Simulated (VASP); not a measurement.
# Driving VASP from ASE on InP, part 2 of 3

Do ASE scripts that read InP from different structure formats give one answer, and do several routes find one equilibrium volume? All runs use LDA. Left out of this account: 1 further run (self-consistent run: a reference on another mesh). The start is a cell from a database of measured crystal structures.

VASP 6.6.1; LDA; plane waves and PAW (In_d, P).

So far. Step 2 (Total energy, forces and stress (LDA, through ASE)): The pressure is -1.46 GPa and the largest force 0.000 eV/Å, so the cell is not at a minimum at these settings. Step 3 (A single point (LDA, through ASE)): The energy lies -1.28 meV an atom from the first script, since this cell and mesh sample the zone at other points.

**4. Relaxing cell and atoms (LDA, through ASE)**

System of this step: InP. It takes space group F-43m (No. 216, cubic). The conventional cell has a = 5.869 Å, b = 5.869 Å, c = 5.869 Å, α = 90.00°, β = 90.00°, γ = 90.00°. Nearest to In lie 4 P at 2.54 Å. P has 4 In at 2.54 Å nearest. Farther neighbours are not listed.

Properties are meant for the cell that this level of theory prefers, so cell and atoms are relaxed first (ISIF = 3) until forces and stress are small; EDIFFG sets the threshold.

Input file run.py:

```python
import numpy as np
from ase.calculators.vasp import Vasp
from ase import Atoms

atoms = Atoms(['In', 'P'],
              cell=[[0.0, 2.93435, 2.93435], [2.93435, 0.0, 2.93435], [2.93435, 2.93435, 0.0]],
              scaled_positions=[[0.0, 0.0, 0.0], [0.25, 0.25, 0.25]],
              pbc=True)

calc = Vasp(
    xc='lda',
    pp='LDA',
    prec='Accurate',
    encut=400,
    ediff=1e-06,
    nelm=100,
    ismear=-1,
    sigma=0.05,
    lreal=False,
    algo='Normal',
    nbands=15,
    lorbit=11,
    lwave=False,
    lcharg=False,
    kpar=2,
    ibrion=2,
    nsw=60,
    isif=3,
    ediffg=-0.01,
    pp_version='64',
    setups={'In': '_d', 'P': ''},
    kpts=(7, 7, 7),
    gamma=True,
    txt='vasp.out',
)
atoms.calc = calc

print("energy (eV):", round(atoms.get_potential_energy(), 6))
print("Fermi level (eV):", round(calc.get_fermi_level(), 4))
print("forces (eV/A):")
print(np.round(atoms.get_forces(), 4))
print("stress (GPa, Voigt, tension positive):", np.round(atoms.get_stress() * 160.21766, 3))
print("cell (A, degrees):", np.round(atoms.cell.cellpar(), 4))
print("volume (A^3):", round(atoms.get_volume(), 4))
print("positions:")
print(np.round(atoms.get_scaled_positions(), 5))
```

PAW data sets: In_d and P (LDA family, release 64).

On the command line:

```bash
> export ASE_VASP_COMMAND="mpirun -np 2 vasp_std"
> python run.py
```

Output:

```text
energy (eV): -9.668925
Fermi level (eV): 5.5315
forces (eV/A):
[[-0. -0. -0.]
 [ 0.  0.  0.]]
stress (GPa, Voigt, tension positive): [-0.017 -0.017 -0.017 -0.    -0.     0.   ]
cell (A, degrees): [ 4.1209  4.1209  4.1209 60.     60.     60.    ]
volume (A^3): 49.4822
positions:
[[0.   0.   0.  ]
 [0.25 0.25 0.25]]
```

Wall time 29 s (2 MPI ranks of AMD EPYC 7R43, shared host); peak memory 0.21 GiB; 54 s of CPU time.

The INCAR that ASE wrote:

```
ENCUT = 400.000000
SIGMA = 0.050000
EDIFF = 1.00e-06
EDIFFG = -1.00e-02
ALGO = Normal
PREC = Accurate
IBRION = 2
ISIF = 3
ISMEAR = -1
KPAR = 2
LORBIT = 11
NBANDS = 15
NELM = 100
NSW = 60
LCHARG = .FALSE.
LWAVE = .FALSE.
LREAL = .FALSE.
```

ASE turned this into the KPOINTS:

```
KPOINTS created by Atomic Simulation Environment
0
Gamma
7 7 7
0 0 0
```

vasp.out:

```text
[... set-up lines as in an earlier step ...]
 entering main loop
       N       E                     dE             d eps       ncg     rms          rms(c)
[... 13 cycles as in an earlier step ...]
   1 F= -.96640921E+01 E0= -.96640687E+01  d E =-.966409E+01
 curvature:   0.00 expect dE= 0.000E+00 dE for cont linesearch  0.000E+00
 trial: gam= 0.00000 g(F)=  0.102E-46 g(S)=  0.153E-01 ort = 0.000E+00 (trialstep = 0.100E+01)
 search vector abs. value=  0.153E-01
 bond charge predicted
       N       E                     dE             d eps       ncg     rms          rms(c)
DAV:   1    -0.985707991086E+01   -0.19299E+00   -0.41947E+00   747   0.403E+01    0.310E+00
DAV:   2    -0.969229884599E+01    0.16478E+00   -0.33264E-01   754   0.149E+01    0.946E-01
DAV:   3    -0.966805005070E+01    0.24249E-01   -0.62254E-02   782   0.561E+00    0.686E-01
DAV:   4    -0.966784180424E+01    0.20825E-03   -0.36570E-03   614   0.543E-01    0.488E-01
DAV:   5    -0.966724255137E+01    0.59925E-03   -0.37799E-04   818   0.239E-01    0.175E-01
DAV:   6    -0.966719924635E+01    0.43305E-04   -0.10491E-04   928   0.132E-01    0.438E-02
DAV:   7    -0.966719886674E+01    0.37961E-06   -0.11581E-05   765   0.360E-02    0.666E-03
DAV:   8    -0.966719843070E+01    0.43604E-06   -0.11094E-06   377   0.273E-02
   2 F= -.96671984E+01 E0= -.96671935E+01  d E =-.310630E-02
 trial-energy change:   -0.003106  1 .order   -0.002931   -0.015328    0.009467
 step:   0.6281(harm=  0.6182)  dis= 0.00000  next Energy=    -9.668950 (dE=-0.486E-02)
 bond charge predicted
       N       E                     dE             d eps       ncg     rms          rms(c)
DAV:   1    -0.969473194307E+01   -0.27533E-01   -0.60506E-01   747   0.162E+01    0.109E+00
DAV:   2    -0.967264639269E+01    0.22086E-01   -0.43065E-02   754   0.493E+00    0.366E-01
DAV:   3    -0.966903987789E+01    0.36065E-02   -0.99957E-03   775   0.222E+00    0.244E-01
DAV:   4    -0.966905148555E+01   -0.11608E-04   -0.57859E-04   614   0.219E-01    0.195E-01
DAV:   5    -0.966895154352E+01    0.99942E-04   -0.55974E-05   732   0.779E-02    0.920E-02
DAV:   6    -0.966893438587E+01    0.17158E-04   -0.22603E-05   921   0.552E-02    0.188E-02
DAV:   7    -0.966893435042E+01    0.35448E-07   -0.31072E-06   689   0.251E-02
   3 F= -.96689344E+01 E0= -.96689254E+01  d E =-.484222E-02
 curvature:  -0.31 expect dE=-0.612E-06 dE for cont linesearch -0.612E-06
 trial: gam= 0.00000 g(F)=  0.609E-47 g(S)=  0.198E-05 ort =-0.174E-03 (trialstep = 0.926E+00)
 search vector abs. value=  0.198E-05
 reached required accuracy - stopping structural energy minimisation
```

From OUTCAR (step 4):

```text
The static configuration has the point symmetry T_d .

 Found     20 irreducible k-points:

   NELECT =      18.0000    total number of electrons

 E-fermi :   5.5315

 k-point     1 :       0.0000    0.0000    0.0000
  band No.  band energies     occupation
    ...
      5      -8.8627      2.00000
      6      -6.4626      2.00000
      7       5.2020      1.99725
      8       5.2020      1.99725
      9       5.2020      1.99725
     10       5.8038      0.00858
     11       9.1623      0.00000
     12       9.1623      0.00000
     13       9.1623      0.00000
     14      13.5645      0.00000
    ...

 k-point     2 :       0.1429    0.0000    0.0000
  band No.  band energies     occupation
    ...
      5      -8.8626      2.00000
      6      -6.2223      2.00000
      7       3.3201      2.00000
      8       4.9533      1.99998
      9       4.9533      1.99998
     10       6.8415      0.00000
     11       9.4159      0.00000
     12       9.5216      0.00000
     13       9.5216      0.00000
     14      13.8837      0.00000
    ...

  Total        0.0052346      0.0052346      0.0052346      0.0000000      0.0000000      0.0000000
  in kB        0.1694896      0.1694896      0.1694896      0.0000000      0.0000000      0.0000000
  external PRESSURE =       0.1694896 kB  Pullay stress =       0.0000000 kB

  energy-cutoff  :      400.00
  volume of cell :       49.48
      direct lattice vectors                 reciprocal lattice vectors
     0.000000000  2.913888245  2.913888245    -0.171592030  0.171592030  0.171592030
     2.913888245  0.000000000  2.913888245     0.171592030 -0.171592030  0.171592030
     2.913888245  2.913888245  0.000000000     0.171592030  0.171592030 -0.171592030

 POSITION                                       TOTAL-FORCE (eV/Angst)
 -----------------------------------------------------------------------------------
      0.00000      0.00000      0.00000        -0.000000     -0.000000     -0.000000
      1.45694      1.45694      1.45694         0.000000      0.000000      0.000000
 -----------------------------------------------------------------------------------
    total drift:                               -0.000000     -0.000000     -0.000000

  FREE ENERGIE OF THE ION-ELECTRON SYSTEM (eV)
  ---------------------------------------------------
  free  energy   TOTEN  =        -9.6689343504 eV

  energy  without entropy=       -9.6689165213  energy(sigma->0) =       -9.66892544

 reached required accuracy - stopping structural energy minimisation

 total charge
# of ion       s       p       d       tot
------------------------------------------
    1        0.845   0.803   9.899  11.547
    2        1.033   1.494   0.000   2.527
--------------------------------------------------
tot          1.879   2.297   9.899  14.074

[... 7 parts as in an earlier step ...]

[... 5 further parts left out ...]
```

CONTCAR:

```
In P
   1.00000000000000
     0.0000000000000000    2.9138882453803481    2.9138882453803481
     2.9138882453803481    0.0000000000000000    2.9138882453803481
     2.9138882453803481    2.9138882453803481    0.0000000000000000
  In              P
     1     1
Direct
     0.0000000000000000    0.0000000000000000    0.0000000000000000
     0.2500000000000000    0.2500000000000000    0.2500000000000000
```

The run keeps the 24 symmetry operations of its start, so it cannot find a distortion of lower symmetry.

The steps of the relaxation:

```tsv
step	energy less that of the first step (eV)	largest force (eV/Å)	pressure (GPa)	volume (Å³)
1	0.0000	0.0000	-1.46	50.53
2	-0.0031	0.0000	0.93	48.87
3	-0.0048	0.0000	0.02	49.48
```

```tsv
conventional cell, symmetrised	before	after	change
a (Å)	5.869	5.828	-0.7 %
b (Å)	5.869	5.828	-0.7 %
c (Å)	5.869	5.828	-0.7 %
volume (Å³/atom)	25.27	24.74	-2.1 %
```

The relaxed structure:

```
In P
1.0
     0.00000    2.91389    2.91389
     2.91389    0.00000    2.91389
     2.91389    2.91389    0.00000
In P
1 1
Direct
  0.00000 0.00000 0.00000
  0.25000 0.25000 0.25000
```

This step gave:

* electrons: 18
* bands: 15
* irreducible k-points: 20
* free energy (TOTEN): -9.669 eV
* Fermi energy: 5.532 eV
* pressure: 0.01695 GPa
* SCF cycles over all ionic steps: 28
* gap on the k-mesh: 0.6018 eV
* least direct gap on the k-mesh: 0.6018 eV

It ends with forces that vanish by symmetry and a pressure of 0.02 GPa.

**5. Equation of state by an ASE loop (LDA)**

An ASE loop scales the volume and fits the energies, which gives the bulk modulus from energies alone.

Input file run.py:

```python
import numpy as np
from ase.calculators.vasp import Vasp
from ase.io import read
from ase.eos import EquationOfState
from ase.units import GPa

atoms = read('structure.vasp')

calc = Vasp(
    xc='lda',
    pp='LDA',
    prec='Accurate',
    encut=400,
    ediff=1e-06,
    nelm=100,
    ismear=-1,
    sigma=0.05,
    lreal=False,
    algo='Normal',
    nbands=15,
    lorbit=11,
    lwave=False,
    lcharg=False,
    kpar=2,
    isif=2,
    pp_version='64',
    setups={'In': '_d', 'P': ''},
    kpts=(7, 7, 7),
    gamma=True,
    txt='vasp.out',
)
atoms.calc = calc

cell, volumes, energies = atoms.get_cell(), [], []
for x in [0.94, 0.96, 0.98, 1.0, 1.02, 1.04, 1.06]:
    atoms.set_cell(cell * x ** (1 / 3), scale_atoms=True)
    volumes.append(atoms.get_volume())
    energies.append(atoms.get_potential_energy())
    print(f"{x:.2f}  V = {volumes[-1]:.4f} A^3  E = {energies[-1]:.6f} eV")
v0, e0, b0 = EquationOfState(volumes, energies, eos="birchmurnaghan").fit()
print(f"V0 = {v0:.4f} A^3  E0 = {e0:.6f} eV  B0 = {b0 / GPa:.2f} GPa")
```

Input file structure.vasp:

```
InP
1.0
    0.0000000000      2.9343500000      2.9343500000
    2.9343500000      0.0000000000      2.9343500000
    2.9343500000      2.9343500000      0.0000000000
In P
1 1
Direct
    0.0000000000      0.0000000000      0.0000000000
    0.2500000000      0.2500000000      0.2500000000
```

Output:

```text
0.94  V = 47.5000 A^3  E = -9.649016 eV
0.96  V = 48.5106 A^3  E = -9.663956 eV
0.98  V = 49.5213 A^3  E = -9.668613 eV
1.00  V = 50.5319 A^3  E = -9.664069 eV
1.02  V = 51.5426 A^3  E = -9.651368 eV
1.04  V = 52.5532 A^3  E = -9.631331 eV
1.06  V = 53.5638 A^3  E = -9.604907 eV
V0 = 49.5069 A^3  E0 = -9.668610 eV  B0 = 71.35 GPa
```

The job ended after 92 s (2 MPI ranks; peak memory 0.22 GiB).

The INCAR that ASE wrote:

```
ENCUT = 400.000000
SIGMA = 0.050000
EDIFF = 1.00e-06
ALGO = Normal
PREC = Accurate
ISIF = 2
ISMEAR = -1
KPAR = 2
LORBIT = 11
NBANDS = 15
NELM = 100
LCHARG = .FALSE.
LWAVE = .FALSE.
LREAL = .FALSE.
```

The KPOINTS that ASE wrote:

```
KPOINTS created by Atomic Simulation Environment
0
Gamma
7 7 7
0 0 0
```

VASP's own log, vasp.out (the last of its runs):

```text
[banner, memory and clock lines left out]
running    2 mpi-ranks, on    1 nodes
 distrk:  each k-point on    1 cores,    2 groups
 distr:  one band on    1 cores,    1 groups

 POSCAR found type information on POSCAR InP
 POSCAR found :  2 types and       2 ions
 LDA part: xc-table for (Slater(with rela. corr.)+CA(PZ))
 , standard interpolation
 POSCAR, INCAR and KPOINTS ok, starting setup
 FFT: planning ... GRIDC
 FFT: planning ... GRID_SOFT
 FFT: planning ... GRID
 WAVECAR not read
 WARNING: random wavefunctions but no delay for mixing, default for NELMDL
 entering main loop
       N       E                     dE             d eps       ncg     rms          rms(c)
DAV:   1     0.105583263124E+03    0.10558E+03   -0.73928E+03   607   0.113E+03
DAV:   2    -0.253140805770E+01   -0.10811E+03   -0.10479E+03   649   0.283E+02
DAV:   3    -0.980014308344E+01   -0.72687E+01   -0.72311E+01   782   0.768E+01
DAV:   4    -0.100014898924E+02   -0.20135E+00   -0.20130E+00   721   0.141E+01
DAV:   5    -0.100115248137E+02   -0.10035E-01   -0.10035E-01   944   0.266E+00    0.525E+00
DAV:   6    -0.964568228419E+01    0.36584E+00   -0.59699E-01   935   0.124E+01    0.313E+00
DAV:   7    -0.961055351493E+01    0.35129E-01   -0.12571E-01   844   0.276E+00    0.112E+00
DAV:   8    -0.960528527256E+01    0.52682E-02   -0.10783E-02   845   0.123E+00    0.288E-01
DAV:   9    -0.960510511391E+01    0.18016E-03   -0.95393E-04   789   0.378E-01    0.146E-01
DAV:  10    -0.960513542552E+01   -0.30312E-04   -0.11818E-04   927   0.106E-01    0.920E-02
DAV:  11    -0.960514094561E+01   -0.55201E-05   -0.18605E-05   907   0.625E-02    0.388E-02
DAV:  12    -0.960513928790E+01    0.16577E-05   -0.38118E-06   838   0.222E-02    0.930E-03
DAV:  13    -0.960513926249E+01    0.25418E-07   -0.24659E-07   412   0.297E-03
   1 F= -.96051393E+01 E0= -.96049068E+01  d E =-.464966E-03
```

Parts of OUTCAR (step 5):

```text
   ENCUT  =  400.0 eV  29.40 Ry    5.42 a.u.   6.90  6.90  6.90*2*pi/ulx,y,z

   NELECT =      18.0000    total number of electrons

 E-fermi :   4.4695

 k-point     1 :       0.0000    0.0000    0.0000
  band No.  band energies     occupation
    ...
      6      -6.7878      2.00000
      7       4.3483      1.83717
      8       4.3483      1.83717
      9       4.3483      1.83717
     10       4.5204      0.53090
     11       8.3040      0.00000
     12       8.3040      0.00000
     13       8.3040      0.00000
     14      12.3417      0.00000
     15      13.6924      0.00000

  Total       -1.5747119     -1.5747119     -1.5747119      0.0000000      0.0000000     -0.0000000
  in kB      -47.1020802    -47.1020802    -47.1020802      0.0000000      0.0000000     -0.0000000
  external PRESSURE =     -47.1020802 kB  Pullay stress =       0.0000000 kB

 POSITION                                       TOTAL-FORCE (eV/Angst)
 -----------------------------------------------------------------------------------
      0.00000      0.00000      0.00000        -0.000000     -0.000000      0.000000
      1.49595      1.49595      1.49595         0.000000      0.000000     -0.000000
 -----------------------------------------------------------------------------------
    total drift:                                0.000000      0.000000      0.000000

  FREE ENERGIE OF THE ION-ELECTRON SYSTEM (eV)
  ---------------------------------------------------
  free  energy   TOTEN  =        -9.6051392625 eV

  energy  without entropy=       -9.6046742969  energy(sigma->0) =       -9.60490678

[... 4 parts as in an earlier step ...]

[... 12 further parts left out ...]
```

This step gave:

```
bulk modulus                  : 71.35 GPa
equilibrium volume of the fit : 24.75 Å³/atom
```

The fitted volume lies +0.05 % from the relaxed one.

**6. Relaxation driven by ASE (LDA)**

Here ASE drives the relaxation and calls VASP for forces and stress at each step.

Input file run.py:

```python
import numpy as np
from ase.calculators.vasp import Vasp
from ase import Atoms
from ase.optimize import BFGS
from ase.filters import FrechetCellFilter

atoms = Atoms(['In', 'P'],
              cell=[[0.0, 2.93435, 2.93435], [2.93435, 0.0, 2.93435], [2.93435, 2.93435, 0.0]],
              scaled_positions=[[0.0, 0.0, 0.0], [0.25, 0.25, 0.25]],
              pbc=True)

calc = Vasp(
    xc='lda',
    pp='LDA',
    prec='Accurate',
    encut=400,
    ediff=1e-06,
    nelm=100,
    ismear=-1,
    sigma=0.05,
    lreal=False,
    algo='Normal',
    nbands=15,
    lorbit=11,
    lwave=False,
    lcharg=False,
    kpar=2,
    isif=2,
    pp_version='64',
    setups={'In': '_d', 'P': ''},
    kpts=(7, 7, 7),
    gamma=True,
    txt='vasp.out',
)
atoms.calc = calc

BFGS(FrechetCellFilter(atoms)).run(fmax=0.02, steps=30)
print("cell (A, degrees):", np.round(atoms.cell.cellpar(), 4))
print("volume (A^3):", round(atoms.get_volume(), 4))
print("energy (eV):", round(atoms.get_potential_energy(), 6))
print("Fermi level (eV):", round(calc.get_fermi_level(), 4))
print("forces (eV/A):")
print(np.round(atoms.get_forces(), 4))
print("stress (GPa, Voigt, tension positive):", np.round(atoms.get_stress() * 160.21766, 3))
```

Output:

```text
Step     Time          Energy          fmax
BFGS:    0 --:--:--       -9.664092        0.230122
BFGS:    1 --:--:--       -9.665995        0.178439
BFGS:    2 --:--:--       -9.668574        0.005222
cell (A, degrees): [ 4.1195  4.1195  4.1195 60.     60.     60.    ]
volume (A^3): 49.4345
energy (eV): -9.668566
Fermi level (eV): 5.5448
forces (eV/A):
[[ 0.  0.  0.]
 [-0. -0. -0.]]
stress (GPa, Voigt, tension positive): [-0.034 -0.034 -0.034 -0.     0.     0.   ]
```

Elapsed: 42 s, on 2 MPI ranks; peak memory 0.21 GiB; 76 s of CPU time.

ASE turned this into the INCAR:

```
ENCUT = 400.000000
SIGMA = 0.050000
EDIFF = 1.00e-06
ALGO = Normal
PREC = Accurate
ISIF = 2
ISMEAR = -1
KPAR = 2
LORBIT = 11
NBANDS = 15
NELM = 100
LCHARG = .FALSE.
LWAVE = .FALSE.
LREAL = .FALSE.
```

ASE turned this into the KPOINTS:

```
KPOINTS created by Atomic Simulation Environment
0
Gamma
7 7 7
0 0 0
```

vasp.out (the last of its runs):

```text
[... set-up lines as in an earlier step ...]
 entering main loop
       N       E                     dE             d eps       ncg     rms          rms(c)
DAV:   1     0.101543768494E+03    0.10154E+03   -0.72746E+03   607   0.114E+03
DAV:   2    -0.329626920993E+01   -0.10484E+03   -0.10066E+03   656   0.276E+02
DAV:   3    -0.994231951025E+01   -0.66461E+01   -0.66133E+01   768   0.737E+01
DAV:   4    -0.101069802305E+02   -0.16466E+00   -0.16462E+00   745   0.128E+01
DAV:   5    -0.101145578849E+02   -0.75777E-02   -0.75776E-02   868   0.231E+00    0.599E+00
DAV:   6    -0.971763983314E+01    0.39692E+00   -0.60988E-01   928   0.136E+01    0.357E+00
DAV:   7    -0.967399096543E+01    0.43649E-01   -0.15395E-01   858   0.335E+00    0.119E+00
DAV:   8    -0.966877379927E+01    0.52172E-02   -0.14083E-02   814   0.145E+00    0.396E-01
DAV:   9    -0.966854154326E+01    0.23226E-03   -0.11160E-03   825   0.385E-01    0.188E-01
DAV:  10    -0.966857362965E+01   -0.32086E-04   -0.17013E-04   976   0.171E-01    0.114E-01
DAV:  11    -0.966857658526E+01   -0.29556E-05   -0.34264E-05   914   0.945E-02    0.697E-02
DAV:  12    -0.966857422338E+01    0.23619E-05   -0.54277E-06   740   0.193E-02    0.118E-02
DAV:  13    -0.966857420737E+01    0.16013E-07   -0.44425E-07   412   0.372E-03
   1 F= -.96685742E+01 E0= -.96685657E+01  d E =-.170490E-04
```

(Continued in part 3 of 3.)

[Lines on the potential files, build, host, timing and source positions are cut from VASP's logs without a mark.]

[Logs are printed without paths, hosts, clocks, repeated set-up lines and the standing remarks that a program may print on its own settings, such as how far it seeks lower states.]

[Hosts, paths, dates, database ids (printed as entryN), source tags and the programs' standing remarks are cut or masked in the printed files.]

[A measured line is paired with the nearest computed mode of its activity, which favours agreement.]

[In band tables of VASP the shares of atoms and orbitals are scaled to a sum of 1 inside the atoms' spheres.]
